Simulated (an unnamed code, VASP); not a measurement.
# Cross-check of Co3O4 between VASP and the unnamed code, part 2 of 3

One calculation is typed for both programs; each brings its own data sets. How far apart do they land? The cell is taken from a series of runs on this material, whose earlier steps may have relaxed, scaled, displaced or heated it; both programs get it as it stands.

VASP 6.6.1 and the unnamed code.

So far: Set-up; the unnamed code: relaxation of cell and atoms, PBEsol, pair 1.

## Step 3: VASP: relaxation of cell and atoms, PBEsol, pair 1

Level of this step: PBEsol, spin-polarised from an antiferromagnetic start; plane waves and PAW (Co, O) (VASP).

The same cell, functional, mesh and smearing now go to VASP, with its own data sets.

Lines of VASP's logs that name or quote its potential files are left out.

Contents of INCAR:

```
SYSTEM = Co3O4
PREC = Accurate
ENCUT = 600
EDIFF = 1E-07
NELM = 200
ISMEAR = 0
SIGMA = 0.01
LREAL = .FALSE.
ALGO = Normal
GGA = PS
NBANDS = 72
ISPIN = 2
MAGMOM = 2.01 -2.01 0 0 0 0 0.05 -0.05 0.05 -0.05 0.05 -0.05 0.05 -0.05
LASPH = .TRUE.
LMAXMIX = 4
LORBIT = 11
LWAVE = .FALSE.
LCHARG = .FALSE.
ISIF = 3
IBRION = 2
NSW = 80
EDIFFG = -0.005
GGA_COMPAT = .FALSE.
NELMIN = 4
KPAR = 4
```

Contents of POSCAR:

```
Co3O4
1.0
    0.0000000000      3.9878100000      3.9878100000
    3.9878100000      0.0000000000      3.9878100000
    3.9878100000      3.9878100000      0.0000000000
Co O
6 8
Direct
    0.7500000000      0.7500000000      0.7500000000
    0.5000000000      0.5000000000      0.5000000000
    0.1250000000      0.1250000000      0.1250000000
    0.6250000000      0.1250000000      0.1250000000
    0.1250000000      0.1250000000      0.6250000000
    0.1250000000      0.6250000000      0.1250000000
    0.8873727685      0.8873727685      0.8873727685
    0.9121183055      0.3626272315      0.3626272315
    0.8873727685      0.8873727685      0.3378816945
    0.3626272315      0.9121183055      0.3626272315
    0.3378816945      0.8873727685      0.8873727685
    0.3626272315      0.3626272315      0.3626272315
    0.8873727685      0.3378816945      0.8873727685
    0.3626272315      0.3626272315      0.9121183055
```

Contents of KPOINTS:

```
Automatic mesh
0
Gamma
8 8 8
0 0 0
```

Potentials, in the order of the species: Co and O (PBE family, release 64).

Run with:

```console
mpirun -np 4 vasp_std
```

Numbers of over 12 decimals in the logs are rounded to 6 here.

Output:

```text
[banner, memory and clock lines left out]
running    4 mpi-ranks, on    1 nodes
 distrk:  each k-point on    1 cores,    4 groups
 distr:  one band on    1 cores,    1 groups

 POSCAR found type information on POSCAR CoO
 POSCAR found :  2 types and      14 ions
|                                                                             |
|               ----> ADVICE to this user running VASP <----                  |
|                                                                             |
|     You enforced a specific xc type in the INCAR file but a different       |
|     [... a line on the potential file left out ...]
|     I HOPE YOU KNOW WHAT YOU ARE DOING!                                     |
|                                                                             |

 LDA part: xc-table for (Slater+PW92), standard interpolation
 POSCAR, INCAR and KPOINTS ok, starting setup
 FFT: planning ... GRIDC
 FFT: planning ... GRID_SOFT
 FFT: planning ... GRID
 WAVECAR not read
 entering main loop
       N       E                     dE             d eps       ncg     rms          rms(c)
DAV:   1     0.129221664837E+04    0.12922E+04   -0.49668E+04  8352   0.197E+03
DAV:   2     0.117446961594E+03   -0.11748E+04   -0.10679E+04  8376   0.497E+02
DAV:   3    -0.107467994946E+03   -0.22491E+03   -0.20653E+03  8864   0.227E+02
DAV:   4    -0.124053443640E+03   -0.16585E+02   -0.16155E+02  9624   0.624E+01
DAV:   5    -0.124473030754E+03   -0.41959E+00   -0.41867E+00  9648   0.102E+01    0.511E+01
DAV:   6    -0.120785129856E+03    0.36879E+01   -0.16028E+02 11816   0.129E+02    0.624E+01
DAV:   7    -0.110699218333E+03    0.10086E+02   -0.70210E+01 10296   0.164E+02    0.596E+01
DAV:   8    -0.105240607917E+03    0.54586E+01   -0.70180E+01 11320   0.584E+01    0.273E+01
DAV:   9    -0.102180388003E+03    0.30602E+01   -0.61573E+00 12048   0.318E+01    0.101E+01
DAV:  10    -0.102791049574E+03   -0.61066E+00   -0.23762E+00 10144   0.107E+01    0.730E+00
DAV:  11    -0.103124219401E+03   -0.33317E+00   -0.37641E-01 13440   0.671E+00    0.466E+00
DAV:  12    -0.103166401882E+03   -0.42182E-01   -0.12633E-01 13504   0.637E+00    0.232E+00
DAV:  13    -0.103154048574E+03    0.12353E-01   -0.68512E-02 12376   0.257E+00    0.969E-01
DAV:  14    -0.103150244538E+03    0.38040E-02   -0.16626E-02 13720   0.157E+00    0.469E-01
DAV:  15    -0.103152209512E+03   -0.19650E-02   -0.81516E-03  9840   0.103E+00    0.209E-01
DAV:  16    -0.103152145375E+03    0.64137E-04   -0.66465E-04  9768   0.219E-01    0.106E-01
DAV:  17    -0.103152070516E+03    0.74859E-04   -0.16366E-04 12032   0.129E-01    0.634E-02
DAV:  18    -0.103152078217E+03   -0.77006E-05   -0.29302E-05 13312   0.660E-02    0.334E-02
DAV:  19    -0.103152072290E+03    0.59261E-05   -0.89391E-06 12592   0.517E-02    0.143E-02
DAV:  20    -0.103152072419E+03   -0.12848E-06   -0.69783E-06 11176   0.250E-02    0.372E-03
DAV:  21    -0.103152072539E+03   -0.12040E-06   -0.10436E-06  8800   0.701E-03    0.359E-03
DAV:  22    -0.103152072572E+03   -0.33024E-07   -0.29311E-08  5568   0.125E-03
   1 F= -.10315207E+03 E0= -.10315207E+03  d E =-.103152E+03  mag=    -0.0000
[...]
2 F= -.10315248E+03 E0= -.10315248E+03  d E =-.406247E-03  mag=    -0.0000
[...]
3 F= -.10315269E+03 E0= -.10315269E+03  d E =-.617512E-03  mag=     0.0000
[...]
4 F= -.10315277E+03 E0= -.10315277E+03  d E =-.766907E-04  mag=     0.0000
 trial-energy change:   -0.000077  1 .order   -0.000075   -0.000221    0.000070
 step:   0.7080(harm=  0.7029)  dis= 0.00051  next Energy=  -103.152775 (dE=-0.849E-04)
 bond charge predicted
       N       E                     dE             d eps       ncg     rms          rms(c)
DAV:   1    -0.103152765803E+03    0.98534E-06   -0.32119E-03  8480   0.237E-01    0.217E-02
DAV:   2    -0.103152775419E+03   -0.96162E-05   -0.10819E-04 10312   0.591E-02    0.189E-02
DAV:   3    -0.103152776067E+03   -0.64815E-06   -0.75598E-06 10128   0.462E-02    0.184E-02
DAV:   4    -0.103152774830E+03    0.12370E-05   -0.36968E-06 10512   0.344E-02    0.125E-02
DAV:   5    -0.103152774624E+03    0.20545E-06   -0.78553E-07 10680   0.965E-03    0.338E-03
DAV:   6    -0.103152774620E+03    0.49004E-08   -0.23213E-07  6024   0.579E-03
   5 F= -.10315277E+03 E0= -.10315277E+03  d E =-.845351E-04  mag=    -0.0000
 curvature:  -0.39 expect dE=-0.378E-07 dE for cont linesearch -0.140E-07
 trial: gam= 0.00000 g(F)=  0.238E-07 g(S)=  0.730E-07 ort =-0.308E-05 (trialstep = 0.883E+00)
 search vector abs. value=  0.969E-07
 reached required accuracy - stopping structural energy minimisation
```

OUTCAR, selected parts (step 3):

```text
ion  position               nearest neighbor table
   1  0.750  0.750  0.750-   9 1.90  11 1.90  13 1.90   7 1.90
   2  0.500  0.500  0.500-   8 1.90  10 1.90  14 1.90  12 1.90
   3  0.125  0.125  0.125-   8 1.90   9 1.90  10 1.90  11 1.90  13 1.90  14 1.90   4 2.82   5 2.82
                             6 2.82   5 2.82   6 2.82   4 2.82
   4  0.625  0.125  0.125-   7 1.90   9 1.90  10 1.90  12 1.90  13 1.90  14 1.90   3 2.82   5 2.82
                             6 2.82   3 2.82   5 2.82   6 2.82
   5  0.125  0.125  0.625-   7 1.90   8 1.90  10 1.90  11 1.90  12 1.90  13 1.90   3 2.82   3 2.82
                             4 2.82   6 2.82   6 2.82   4 2.82
   6  0.125  0.625  0.125-   7 1.90   8 1.90   9 1.90  11 1.90  12 1.90  14 1.90   3 2.82   5 2.82
                             3 2.82   4 2.82   5 2.82   4 2.82
   7  0.887  0.887  0.887-   1 1.90   4 1.90   5 1.90   6 1.90
   8  0.912  0.363  0.363-   2 1.90   3 1.90   5 1.90   6 1.90
   9  0.887  0.887  0.338-   1 1.90   3 1.90   4 1.90   6 1.90
  10  0.363  0.912  0.363-   2 1.90   3 1.90   4 1.90   5 1.90
  11  0.338  0.887  0.887-   1 1.90   3 1.90   5 1.90   6 1.90
  12  0.363  0.363  0.363-   2 1.90   4 1.90   5 1.90   6 1.90
  13  0.887  0.338  0.887-   1 1.90   3 1.90   4 1.90   5 1.90
  14  0.363  0.363  0.912-   2 1.90   3 1.90   4 1.90   6 1.90

  LATTYP: Found a face centered cubic cell.
 ALAT       =     7.9756200000

 Subroutine GETGRP returns: Found 48 space group operations
 (whereof 24 operations were pure point group operations)

The static configuration has the point symmetry T_d .
 The point group associated with its full space group is O_h .

 Found     29 irreducible k-points:

   k-points           NKPTS =     29   k-points in BZ     NKDIM =     29   number of bands    NBANDS=     72

   dimension x,y,z NGX =    48 NGY =   48 NGZ =   48
   dimension x,y,z NGXF=    96 NGYF=   96 NGZF=   96

   ENCUT  =  600.0 eV  44.10 Ry    6.64 a.u.  11.26 11.26 11.26*2*pi/ulx,y,z

   NELECT =     102.0000    total number of electrons

 k-points in reciprocal lattice and weights: Automatic mesh
   0.00000000  0.00000000  0.00000000       0.002
   0.12500000  0.00000000  0.00000000       0.016
   0.25000000  0.00000000  0.00000000       0.016
   0.37500000  0.00000000  0.00000000       0.016
   0.50000000  0.00000000  0.00000000       0.008
   0.12500000  0.12500000  0.00000000       0.012
   0.25000000  0.12500000  0.00000000       0.047
   0.37500000  0.12500000  0.00000000       0.047
   0.50000000  0.12500000  0.00000000       0.047
[...]
-0.37500000  0.50000000  0.12500000       0.023
  -0.25000000  0.50000000  0.25000000       0.012

 average (electrostatic) potential at core
       1 -81.2199       2 -81.2199       3 -81.2069       4 -81.2069       5 -81.2069
       6 -81.2069       7 -69.0655       8 -69.0655       9 -69.0655      10 -69.0655
      11 -69.0655      12 -69.0655      13 -69.0655      14 -69.0655

 E-fermi :   7.5221

 spin component 1
 k-point     1 :       0.0000    0.0000    0.0000
  band No.  band energies     occupation
    ...
     47       6.8832      1.00000
     48       6.8832      1.00000
     49       6.8832      1.00000
     50       6.9320      1.00000
     51       6.9322      1.00000
     52       8.2444      0.00000
     53       8.2444      0.00000
     54       8.2445      0.00000
     55       9.1660      0.00000
     56       9.1660      0.00000
    ...

 k-point     2 :       0.1250    0.0000    0.0000
  band No.  band energies     occupation
    ...
     47       6.8707      1.00000
     48       6.8707      1.00000
     49       6.9001      1.00000
     50       6.9756      1.00000
     51       6.9758      1.00000
     52       8.2188      0.00000
     53       8.2188      0.00000
     54       8.2258      0.00000
     55       9.1224      0.00000
     56       9.1224      0.00000
    ...

 k-point     3 :       0.2500    0.0000    0.0000
  band No.  band energies     occupation
    ...
     47       6.8375      1.00000
     48       6.8375      1.00000
     49       6.9450      1.00000
     50       7.0860      1.00000
     51       7.0862      1.00000
     52       8.1521      0.00000
     53       8.1521      0.00000
     54       8.2114      0.00000
     55       9.0131      0.00000
     56       9.0131      0.00000
    ...

 k-point     4 :       0.3750    0.0000    0.0000
  band No.  band energies     occupation
    ...
     47       6.8179      1.00000
     48       6.8179      1.00000
     49       6.9925      1.00000
     50       7.2102      1.00000
     51       7.2104      1.00000
     52       8.0693      0.00000
     53       8.0693      0.00000
     54       8.2688      0.00000
     55       8.8688      0.00000
     56       8.9207      0.00000
    ...

 k-point     5 :       0.5000    0.0000    0.0000
  band No.  band energies     occupation
    ...
     47       6.8188      1.00000
     48       6.8200      1.00000
     49       7.0132      1.00000
     50       7.2712      1.00000
     51       7.2713      1.00000
     52       8.0248      0.00000
     53       8.0249      0.00000
     54       8.3555      0.00000
     55       8.7006      0.00000
     56       8.9250      0.00000
    ...

 k-point     6 :       0.1250    0.1250    0.0000
  band No.  band energies     occupation
    ...
     47       6.8675      1.00000
     48       6.8954      1.00000
     49       6.8954      1.00000
     50       6.9684      1.00000
     51       6.9892      1.00000
     52       8.2116      0.00000
     53       8.2116      0.00000
     54       8.2182      0.00000
     55       9.0903      0.00000
     56       9.0903      0.00000
    ...

  Total       -0.0026571     -0.0026571     -0.0026571      0.0000000      0.0000000      0.0000000
  in kB       -0.0336450     -0.0336450     -0.0336450      0.0000000      0.0000000      0.0000000
  external PRESSURE =      -0.0336450 kB  Pullay stress =       0.0000000 kB

  energy-cutoff  :      600.00
  volume of cell :      126.53
      direct lattice vectors                 reciprocal lattice vectors
     0.000000000  3.984647440  3.984647440    -0.125481616  0.125481616  0.125481616
     3.984647440 -0.000000000  3.984647440     0.125481616 -0.125481616  0.125481616
     3.984647440  3.984647440  0.000000000     0.125481616  0.125481616 -0.125481616

 POSITION                                       TOTAL-FORCE (eV/Angst)
 -----------------------------------------------------------------------------------
      5.97697      5.97697      5.97697         0.000000     -0.000000      0.000000
      3.98465      3.98465      3.98465        -0.000000     -0.000000     -0.000000
      0.99616      0.99616      0.99616         0.000000     -0.000000      0.000000
      0.99616      2.98849      2.98849         0.000000     -0.000000      0.000000
      2.98849      2.98849      0.99616        -0.000000     -0.000000     -0.000000
      2.98849      0.99616      2.98849        -0.000000     -0.000000     -0.000000
      7.07066      7.07066      7.07066         0.000143      0.000143      0.000143
      2.89096      5.07833      5.07833        -0.000143      0.000143      0.000143
      4.88328      4.88328      7.07066        -0.000143     -0.000143      0.000143
      5.07833      2.89096      5.07833         0.000143     -0.000143      0.000143
      7.07066      4.88328      4.88328         0.000143     -0.000143     -0.000143
      2.89096      2.89096      2.89096        -0.000143     -0.000143     -0.000143
      4.88328      7.07066      4.88328        -0.000143      0.000143     -0.000143
      5.07833      5.07833      2.89096         0.000143      0.000143     -0.000143
 -----------------------------------------------------------------------------------
    total drift:                                0.000000      0.000000     -0.000000

  FREE ENERGIE OF THE ION-ELECTRON SYSTEM (eV)
  ---------------------------------------------------
  free  energy   TOTEN  =      -103.1527746196 eV

  energy  without entropy=     -103.1527746196  energy(sigma->0) =     -103.15277462

 reached required accuracy - stopping structural energy minimisation

 total charge
# of ion       s       p       d       tot
------------------------------------------
    1        0.386   0.507   7.231   8.124
    2        0.386   0.507   7.231   8.124
    3        0.433   0.676   7.368   8.477
    4        0.433   0.676   7.368   8.477
    5        0.433   0.676   7.368   8.477
    6        0.433   0.676   7.368   8.477
    7        1.552   3.442   0.000   4.993
    8        1.552   3.442   0.000   4.993
    9        1.552   3.442   0.000   4.993
   10        1.552   3.442   0.000   4.993
   11        1.552   3.442   0.000   4.993
   12        1.552   3.442   0.000   4.993
   13        1.552   3.442   0.000   4.993
   14        1.552   3.442   0.000   4.993
--------------------------------------------------
tot         14.921  31.249  43.935  90.105

 magnetization (x)
# of ion       s       p       d       tot
------------------------------------------
    1        0.010   0.066   2.099   2.175
    2       -0.010  -0.066  -2.099  -2.175
    3        0.000   0.000   0.000   0.000
    4        0.000   0.000   0.000   0.000
    5        0.000   0.000   0.000   0.000
    6        0.000   0.000   0.000   0.000
    7        0.006   0.045   0.000   0.051
    8       -0.006  -0.045   0.000  -0.051
    9        0.006   0.045   0.000   0.051
   10       -0.006  -0.045   0.000  -0.051
   11        0.006   0.045   0.000   0.051
   12       -0.006  -0.045   0.000  -0.051
   13        0.006   0.045   0.000   0.051
   14       -0.006  -0.045   0.000  -0.051
--------------------------------------------------
tot         -0.000   0.000  -0.000  -0.000

[... 1 further part left out ...]
```

The run keeps the 48 symmetry operations of its start, so it cannot find a distortion of lower symmetry.

## Step 4: Comparison

Known differences besides the potentials themselves: VASP starts from the moments at which the unnamed code ended; the data sets hold 150 valence electrons in the unnamed code (on its PAW soft_1 files) and 102 in VASP; the cutoff is 420 eV in the unnamed code and 600 eV in VASP; the unnamed code makes its cores anew for this functional, VASP keeps those of its PBE data sets; site moments are counted in spheres of each program's own size. Total energies have different zeros and are not compared.

The two programs side by side:

| quantity | unnamed code | VASP | difference |
| --- | --- | --- | --- |
| volume (Å³) | 126.83 | 126.53 | +0.24 % |
| edge a after relaxation, in the typed setting (Å) | 5.640 | 5.635 | +0.08 % |
| moment on Co1 (μB) | 2.01 | 2.17 | -0.17 |
| moment on Co2 (μB) | -2.01 | -2.17 | +0.17 |
| moment on O7 (μB) | 0.05 | 0.05 | 0.00 |
| moment on O8 (μB) | -0.05 | -0.05 | 0.00 |
| moment on O12 (μB) | -0.05 | -0.05 | 0.00 |
| moment on O11 (μB) | 0.05 | 0.05 | 0.00 |
| moment on O10 (μB) | -0.05 | -0.05 | 0.00 |
| moment on O9 (μB) | 0.05 | 0.05 | 0.00 |

## Step 5: unnamed code: relaxation of cell and atoms, PBEsol, pair 2

The relaxed volume is the usual yardstick between codes: in a stiff, nearly cubic crystal its relative difference is about their pressure difference at one cell divided by the bulk modulus.

The cell is taken from a series of runs on this material, whose earlier steps may have relaxed, scaled, displaced or heated it; both programs get it as it stands.

Contents of input.yaml:

```yaml
crystal:
  lattice:
    - [0.0, 3.9872203542, 3.9872203542]
    - [3.9872203542, 0.0, 3.9872203542]
    - [3.9872203542, 3.9872203542, 0.0]
  atoms:
    - { symbol: Co, position: [0.75, 0.75, 0.75], spin: 2.21 }
    - { symbol: Co, position: [0.5, 0.5, 0.5], spin: -2.21 }
    - { symbol: Co, position: [0.1250000036, 0.1250000036, 0.1250000036] }
    - { symbol: Co, position: [0.6249999891, 0.1250000036, 0.1250000036] }
    - { symbol: Co, position: [0.1250000036, 0.1250000036, 0.6249999891] }
    - { symbol: Co, position: [0.1250000036, 0.6249999891, 0.1250000036] }
    - { symbol: O, position: [0.8874158393, 0.8874158393, 0.8874158393] }
    - { symbol: O, position: [0.9122474105, 0.3625841965, 0.3625841965] }
    - { symbol: O, position: [0.8874158393, 0.8874158393, 0.337752482] }
    - { symbol: O, position: [0.3625841965, 0.9122474105, 0.3625841965] }
    - { symbol: O, position: [0.337752482, 0.8874158393, 0.8874158393] }
    - { symbol: O, position: [0.3625841965, 0.3625841965, 0.3625841965] }
    - { symbol: O, position: [0.8874158393, 0.337752482, 0.8874158393] }
    - { symbol: O, position: [0.3625841965, 0.3625841965, 0.9122474105] }
kpoints:
  mp_grid: { grid: [8, 8, 8] }
hamiltonian:
  xc: pbesol
  pseudopotentials: { kind: paw, paw: { folder: soft_1 }, xc_functional: pbe }
scf:
  occupations: { method: gaussian, width: 0.01 }
output:
  forces: true
  stress: true
  eigenvalues: true
  populations: true
magnetization:
  spin_polarized: true
relax:
  adjacent_minimum: "off"
  f_tol: 0.005
  max_steps: 80
  cell: { stress_tol: 0.05 }
```

Run with:

```console
dft run input.yaml --threads 4 --pin off --max-ram 8192MiB --backend cpu --events-out ev --progress --plain --runs-dir out
```

Output:

```text
[...]
Crystal: 14 atoms, lattice volume = 126.777 Å³
Basis set: ecut = 420 eV, 2445 PW (Γ), exchange–correlation on 80×80×80 points (8 copies of the dense FFT grid, shifted against one another)
Bands: 93, of which v1, the nominal top of the filled ones, is band 75 counted from 1 (74 counted from 0)
Symmetry: 24 space group operations
[...]
k-points: 29 of 512 (time reversal used)
[...]
Starting moments: Σ|m| = 4.42 μB on 2 of 14 sites
[...]
- { symbol: O, position: [0.362627, 0.362627, 0.912118] }
--- Löwdin populations: 14 sites ---
  site symbol       q [e]    m [muB]
     0     Co     15.8604     2.2001
     1     Co     15.8604    -2.2001
     2     Co     15.8932    -0.0000
     3     Co     15.8932    -0.0000
     4     Co     15.8932    -0.0000
     5     Co     15.8932    -0.0000
     6      O      6.7541     0.0804
     7      O      6.7541    -0.0804
     8      O      6.7541     0.0804
     9      O      6.7541    -0.0804
    10      O      6.7541     0.0804
    11      O      6.7541    -0.0804
    12      O      6.7541     0.0804
    13      O      6.7541    -0.0804
  spilling = 0.004490 (of n_electrons = 150.000000)
```

The job ended after 5.2 min (4 threads of Intel Xeon at 2.50GHz (Skylake/Cascade Lake), shared host; peak memory 0.97 GiB).

[end of part 2 of 3]

[Lines on the potential files, build, host, timing and source positions are cut from VASP's logs without a mark.]

[Logs are printed without paths, hosts, clocks, repeated set-up lines and the standing remarks that a program may print on its own settings, such as how far it seeks lower states.]

[Hosts, paths, dates, database ids (printed as entryN), source tags and the programs' standing remarks are cut or masked in the printed files.]

[VASP runs that did not converge can be left out without a line of their own.]
